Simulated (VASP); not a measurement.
# Nb2SnC (P6_3/mmc) in VASP: further runs, part 3 of 4

VASP 6.6.1. Earlier steps stand in the parts before.

### Step 4. Single point, PBEsol (volume scaled by 1.03, then relaxed in part)

File INCAR:

```
PREC = Accurate
ENCUT = 520
EDIFF = 1E-7
ISMEAR = 0
SIGMA = 0.1
LREAL = False
LASPH = True
NELM = 80
ALGO = Normal
ISIF = 2
LWAVE = False
LCHARG = False
GGA = PS
NBANDS = 54
```

File KPOINTS:

```
Automatic mesh
0
Gamma
  12 12 4
```

File POSCAR:

```
Nb2SnC
1.0
    3.2653229197      0.0000000000      0.0000000000
   -1.6326614598      2.8278526001      0.0000000000
    0.0000000000      0.0000000000     13.8749393139
Nb Sn C
4 2 2
Direct
    0.3333333333      0.6666666667      0.0816429381
    0.3333333333      0.6666666667      0.4183570619
    0.6666666667      0.3333333333      0.5816429381
    0.6666666667      0.3333333333      0.9183570619
    0.3333333333      0.6666666667      0.7500000000
    0.6666666667      0.3333333333      0.2500000000
    0.0000000000      0.0000000000      0.0000000000
    0.0000000000      0.0000000000      0.5000000000
```

Potentials or basis: VASP PAW PBE potentials, release 64 (Nb_sv, Sn_d, C).

Launch:

```bash
$ cat potpaw_PBE.64/Nb_sv/POTCAR potpaw_PBE.64/Sn_d/POTCAR potpaw_PBE.64/C/POTCAR > POTCAR
$ mpirun -np 1 vasp_std > vasp.out
```

OUTCAR:

```text
PREC = Accurate
   ENCUT = 520
   EDIFF = 1E-7
   ISMEAR = 0
   LREAL = False
   LASPH = True
   NELM = 80
   ISIF = 2
   GGA = PS

 ion  position               nearest neighbor table
   1  0.333  0.667  0.082-   7 2.20   7 2.20   7 2.20   4 2.95   4 2.95   4 2.95   6 3.00   6 3.00
                             6 3.00
   2  0.333  0.667  0.418-   8 2.20   8 2.20   8 2.20   3 2.95   3 2.95   3 2.95   6 3.00   6 3.00
                             6 3.00
   3  0.667  0.333  0.582-   8 2.20   8 2.20   8 2.20   2 2.95   2 2.95   2 2.95   5 3.00   5 3.00
                             5 3.00
   4  0.667  0.333  0.918-   7 2.20   7 2.20   7 2.20   1 2.95   1 2.95   1 2.95   5 3.00   5 3.00
                             5 3.00
   5  0.333  0.667  0.750-   3 3.00   4 3.00   3 3.00   4 3.00   3 3.00   4 3.00
   6  0.667  0.333  0.250-   1 3.00   2 3.00   1 3.00   2 3.00   1 3.00   2 3.00
   7  0.000  0.000  0.000-   1 2.20   4 2.20   4 2.20   1 2.20   4 2.20   1 2.20
   8  0.000  0.000  0.500-   2 2.20   3 2.20   3 2.20   2 2.20   3 2.20   2 2.20

  LATTYP: Found a hexagonal cell.
 ALAT       =     3.2653229197
 C/A-ratio  =     4.2491783064

  Lattice vectors:

 A1 = (   3.2653229197,   0.0000000000,   0.0000000000)
 A2 = (  -1.6326614598,   2.8278526001,   0.0000000000)
 A3 = (   0.0000000000,   0.0000000000,  13.8749393139)

Analysis of symmetry for initial positions (statically):
=====================================================================
 Subroutine PRICEL returns:
 Original cell was already a primitive cell.

 Routine SETGRP: Setting up the symmetry group for a
 hexagonal supercell.

 Subroutine GETGRP returns: Found 24 space group operations
 (whereof 12 operations were pure point group operations)
 out of a pool of 24 trial point group operations.

The static configuration has the point symmetry D_3d.
 The point group associated with its full space group is D_6h.

Analysis of symmetry for dynamics (positions and initial velocities):
=====================================================================
 Subroutine PRICEL returns:
 Original cell was already a primitive cell.

 Routine SETGRP: Setting up the symmetry group for a
 hexagonal supercell.

 Subroutine GETGRP returns: Found 24 space group operations
 (whereof 12 operations were pure point group operations)
 out of a pool of 24 trial point group operations.

The dynamic configuration has the point symmetry D_3d.
 The point group associated with its full space group is D_6h.

 Subroutine INISYM returns: Found 24 space group operations
 (whereof 12 operations are pure point group operations),
 and found     1 'primitive' translations

----------------------------------------------------------------------------------------

                                     Primitive cell

  volume of cell :     128.1191

  direct lattice vectors                    reciprocal lattice vectors
     3.265322920  0.000000000  0.000000000     0.306248425  0.176812610  0.000000000
    -1.632661460  2.827852600  0.000000000     0.000000000  0.353625221  0.000000000
     0.000000000  0.000000000 13.874939314     0.000000000  0.000000000  0.072072387

  length of vectors
     3.265322920  3.265322920 13.874939314     0.353625221  0.353625221  0.072072387

[... 46 lines left out ...]

 Following reciprocal coordinates:
            Coordinates               Weight
  0.000000  0.000000  0.000000      1.000000
  0.083333  0.000000  0.000000      6.000000
  0.166667  0.000000  0.000000      6.000000
  0.250000  0.000000  0.000000      6.000000
  0.333333  0.000000  0.000000      6.000000
  0.416667 -0.000000  0.000000      6.000000
[... 16 lines left out ...]
  0.250000  0.000000  0.250000     12.000000
  0.333333  0.000000  0.250000     12.000000
 [... further k-points ...]
   k-points           NKPTS =     57   k-points in BZ     NKDIM =     57   number of bands    NBANDS=     54
   number of dos      NEDOS =    301   number of ions     NIONS =      8
   total plane-waves  NPLWV =  62208
   dimension x,y,z NGX =    24 NGY =   24 NGZ =  108
   dimension x,y,z NGXF=    48 NGYF=   48 NGZF=  216
   ions per type =               4   2   2
   NGX,Y,Z   is equivalent  to a cutoff of  12.22, 12.22, 12.94 a.u.
   NGXF,Y,Z  is equivalent  to a cutoff of  24.44, 24.44, 25.88 a.u.
 SYSTEM =  unknown system
   PREC   = accura    normal or accurate (medium, high low for compatibility)
   ISTART =      0    job   : 0-new  1-cont  2-samecut
   ICHARG =      2    charge: 1-file 2-atom 10-const
   ISPIN  =      1    spin polarized calculation?
   LNONCOLLINEAR =      F non collinear calculations
   LSORBIT =      F    spin-orbit coupling
   LASPH  =      T    aspherical Exc in radial PAW
   ENCUT  =  520.0 eV  38.22 Ry    6.18 a.u.   6.07  6.07 25.80*2*pi/ulx,y,z
   NELM   =     80;   NELMIN=  2; NELMDL= -5     # of ELM steps
   EDIFF  = 0.1E-06   stopping-criterion for ELM
   LREAL  =      F    real-space projection
   EDIFFG = 0.1E-05   stopping-criterion for IOM
   NSW    =      0    number of steps for IOM
   IBRION =     -1    ionic relax: 0-MD 1-quasi-New 2-CG
   NFREE  =      0    steps in history (QN), initial steepest desc. (CG)
   ISIF   =      2    stress and relaxation
   ISYM   =      2    0-nonsym 1-usesym 2-fastsym
   POTIM  = 0.5000    time-step for ionic-motion
   TEBEG  =    0.0;   TEEND  =   0.0 temperature during run
   PSTRESS=    0.0 pullay stress
   NELECT =      88.0000    total number of electrons
   NUPDOWN=      -1.0000    fix difference up-down
   EMIN   =  10.00;   EMAX   =-10.00  energy-range for DOS
   EFERMI =   0.00;   METHOD = LEGACY
   ISMEAR =     0;   SIGMA  =   0.10  broadening in eV -4-tet -1-fermi 0-gaus
   EFERMI_NEDOS =   21; number of points for ismear=-14 and -15
   IALGO  =     38    algorithm
   IMIX   =      4    mixing-type and parameters
     AMIX     =   0.40;   BMIX     =  1.00
     AMIX_MAG =   1.60;   BMIX_MAG =  1.00
  volume/ion in A,a.u.               =      16.01       108.07
  Fermi-wavevector in a.u.,A,eV,Ry     =   1.444434  2.729585 28.387056  2.086390
  Thomas-Fermi vector in A             =   2.562729
   LORBIT       =      0    0 simple, 1 ext, 2 COOP (PROOUT), +10 PAW based schemes
   GGA     = PS    functional components
   LHFCALC =     F    Hartree Fock is set to
   AEXX    =    0.0000 exact exchange contribution
   IVDW    =     0    specifies the selected vdW correction
   LEPSILON=     F    determine dielectric tensor
   LRPA    =     F    only Hartree local field effects (RPA)
 non-spin polarized calculation
 Gauss-broadening in eV      SIGMA  =   0.10
  energy-cutoff  :      520.00
  volume of cell :      128.12
 maximum number of plane-waves:      3498
   NGX = 13   NGY = 13   NGZ = 51

 number of electron      88.0000012 magnetization

 Free energy of the ion-electron system (eV)
  ---------------------------------------------------
  ext. energy  EPLUGINS =         0.00000000
  ---------------------------------------------------
  free energy    TOTEN  =       -75.77957275 eV

  energy without entropy =      -75.75898486  energy(sigma->0) =      -75.76927880

 E-fermi :  11.2295     XC(G=0): -12.2895

 val. band max:       11.1822572775   @ k =   0.2500   0.0000   0.2500
 cond. band min:      11.2361238742   @ k =   0.0833   0.0833   0.2500
 fundamental gap:      0.0538665966
 Fermi energy:        11.2295052201

 k-point     1 :       0.0000    0.0000    0.0000
  band No.  band energies     occupation
      1     -43.9899      2.00000
      2     -43.9897      2.00000
      3     -43.8693      2.00000
      4     -43.8691      2.00000
      5     -20.4776      2.00000
      6     -20.4712      2.00000
[... 1357 lines left out ...]
     53      13.9120      0.00000
     54      14.0770      0.00000

 [... further k-points ...]
[... 5 lines left out ...]
  --------------------------------------------------------------------------------------
  -------------------------------------------------------------------------------------
  Total       -3.9787903     -3.9787903     -3.9893172     -0.0000000     -0.0000000      0.0000000
  in kB      -49.7562494    -49.7562494    -49.8878922     -0.0000000     -0.0000000      0.0000000
  external PRESSURE =     -49.8001303 kB  Pullay stress =       0.0000000 kB

 VOLUME and BASIS-vectors are now :
 -----------------------------------------------------------------------------
  energy-cutoff  :      520.00
  volume of cell :      128.12
      direct lattice vectors                 reciprocal lattice vectors
     3.265322920  0.000000000  0.000000000     0.306248425  0.176812610  0.000000000
    -1.632661460  2.827852600  0.000000000     0.000000000  0.353625221  0.000000000
     0.000000000  0.000000000 13.874939314     0.000000000  0.000000000  0.072072387

 POSITION                                       TOTAL-FORCE (eV/Angst)
 -----------------------------------------------------------------------------------
     -0.00000      1.88524      1.13279         0.000000     -0.000000     -0.012236
     -0.00000      1.88524      5.80468         0.000000     -0.000000      0.012236
      1.63266      0.94262      8.07026        -0.000000      0.000000     -0.012236
      1.63266      0.94262     12.74215        -0.000000      0.000000      0.012236
     -0.00000      1.88524     10.40620         0.000000     -0.000000      0.000000
      1.63266      0.94262      3.46873         0.000000      0.000000      0.000000
      0.00000      0.00000      0.00000         0.000000      0.000000      0.000000
      0.00000      0.00000      6.93747         0.000000      0.000000      0.000000
 -----------------------------------------------------------------------------------
    total drift:                               -0.000000      0.000000     -0.000000

  FREE ENERGIE OF THE ION-ELECTRON SYSTEM (eV)
  ---------------------------------------------------
  free  energy   TOTEN  =       -75.7795727460 eV

  energy  without entropy=      -75.7589848623  energy(sigma->0) =      -75.76927880
```

Run time: 8.9 min. Hardware: 1 thread of Intel Xeon Platinum 8375C at 2.90GHz (Ice Lake), shared host; peak memory 0.46 GiB.

Results:

- Free energy: -75.7796 eV
- Pressure: -5.0 GPa
- Largest force: 0.012 eV/Å
- Band gap on the k mesh: zero (band 44 reaches 12.17 eV, above the bottom of band 45 at 10.44 eV)

Forces on the atoms (eV/Å):
```
Nb   0.000  0.000 -0.012
Nb   0.000  0.000  0.012
Nb   0.000  0.000 -0.012
Nb   0.000  0.000  0.012
Sn   0.000  0.000  0.000
Sn   0.000  0.000  0.000
C    0.000  0.000  0.000
C    0.000  0.000  0.000
```

Caveat: the PAW data sets were made with another functional, which shifts forces and pressure a little; spin-orbit coupling is left out, which moves the levels of the heavy elements.

### Step 5. Single point, PBEsol (volume scaled by 1.06, then relaxed in part)

File INCAR:

```
PREC     = Accurate       # precision mode
ENCUT    = 520            # plane-wave cutoff, eV
EDIFF    = 1E-7           # SCF threshold, eV
ISMEAR   = 0              # smearing method
SIGMA    = 0.1            # smearing width, eV
LREAL    = F              # projectors in reciprocal space
LASPH    = T              # aspherical terms in the spheres
NELM     = 80             # most SCF steps
ALGO     = Normal         # electronic algorithm
ISIF     = 2              # what is computed and relaxed
LWAVE    = F              # write WAVECAR
LCHARG   = F              # write CHGCAR
GGA      = PS             # functional
NBANDS   = 54             # bands
```

File KPOINTS:

```
regular mesh
0
Gamma
  12 12 4
```

File POSCAR:

```
Nb2SnC
1.0
    3.2976811647      0.0000000000      0.0000000000
   -1.6488405823      2.8558756623      0.0000000000
    0.0000000000      0.0000000000     14.0002141516
Nb Sn C
4 2 2
Direct
    0.3333333333      0.6666666667      0.0805248689
    0.3333333333      0.6666666667      0.4194751311
    0.6666666667      0.3333333333      0.5805248689
    0.6666666667      0.3333333333      0.9194751311
    0.3333333333      0.6666666667      0.7500000000
    0.6666666667      0.3333333333      0.2500000000
    0.0000000000      0.0000000000      0.0000000000
    0.0000000000      0.0000000000      0.5000000000
```

Launch:

```bash
$ cat potpaw_PBE.64/Nb_sv/POTCAR potpaw_PBE.64/Sn_d/POTCAR potpaw_PBE.64/C/POTCAR > POTCAR
$ mpirun -np 1 vasp_std > vasp.out
```

Wall time 13 min (1 thread of Intel Xeon 6975P-C (Granite Rapids), shared host); peak memory 0.49 GiB.

Results (log left out):

| Property | Result |
| --- | --- |
| Free energy | -75.6188 eV |
| Pressure | -9.0 GPa |
| Largest force | 0.017 eV/Å |
| Band gap on the k mesh | zero (band 44 reaches 11.78 eV, above the bottom of band 45 at 10.02 eV) |

Forces on the atoms (eV/Å):
```
Nb   0.000  0.000 -0.017
Nb   0.000  0.000  0.017
Nb   0.000  0.000 -0.017
Nb   0.000  0.000  0.017
Sn   0.000  0.000  0.000
Sn   0.000  0.000  0.000
C    0.000  0.000  0.000
C    0.000  0.000  0.000
```

Levels at points of the mesh, in eV from the Fermi level:
```
           k point  band 42  band 43  band 44  band 45  band 46  band 47
(0.00, 0.00, 0.00)    -0.86    -0.35    -0.18     0.59     0.59     0.81
(0.50, 0.00, 0.00)    -2.42     0.69     0.75     1.23     1.35     1.71
(0.00, 0.00, 0.50)    -0.86    -0.25    -0.25     0.70     0.70     0.70
(0.50, 0.00, 0.50)    -2.44     0.96     0.96     0.99     0.99     1.73
```

Caveat: the PAW data sets were made with another functional, which shifts forces and pressure a little; spin-orbit coupling is left out, which moves the levels of the heavy elements.

[end of part 3 of 4]
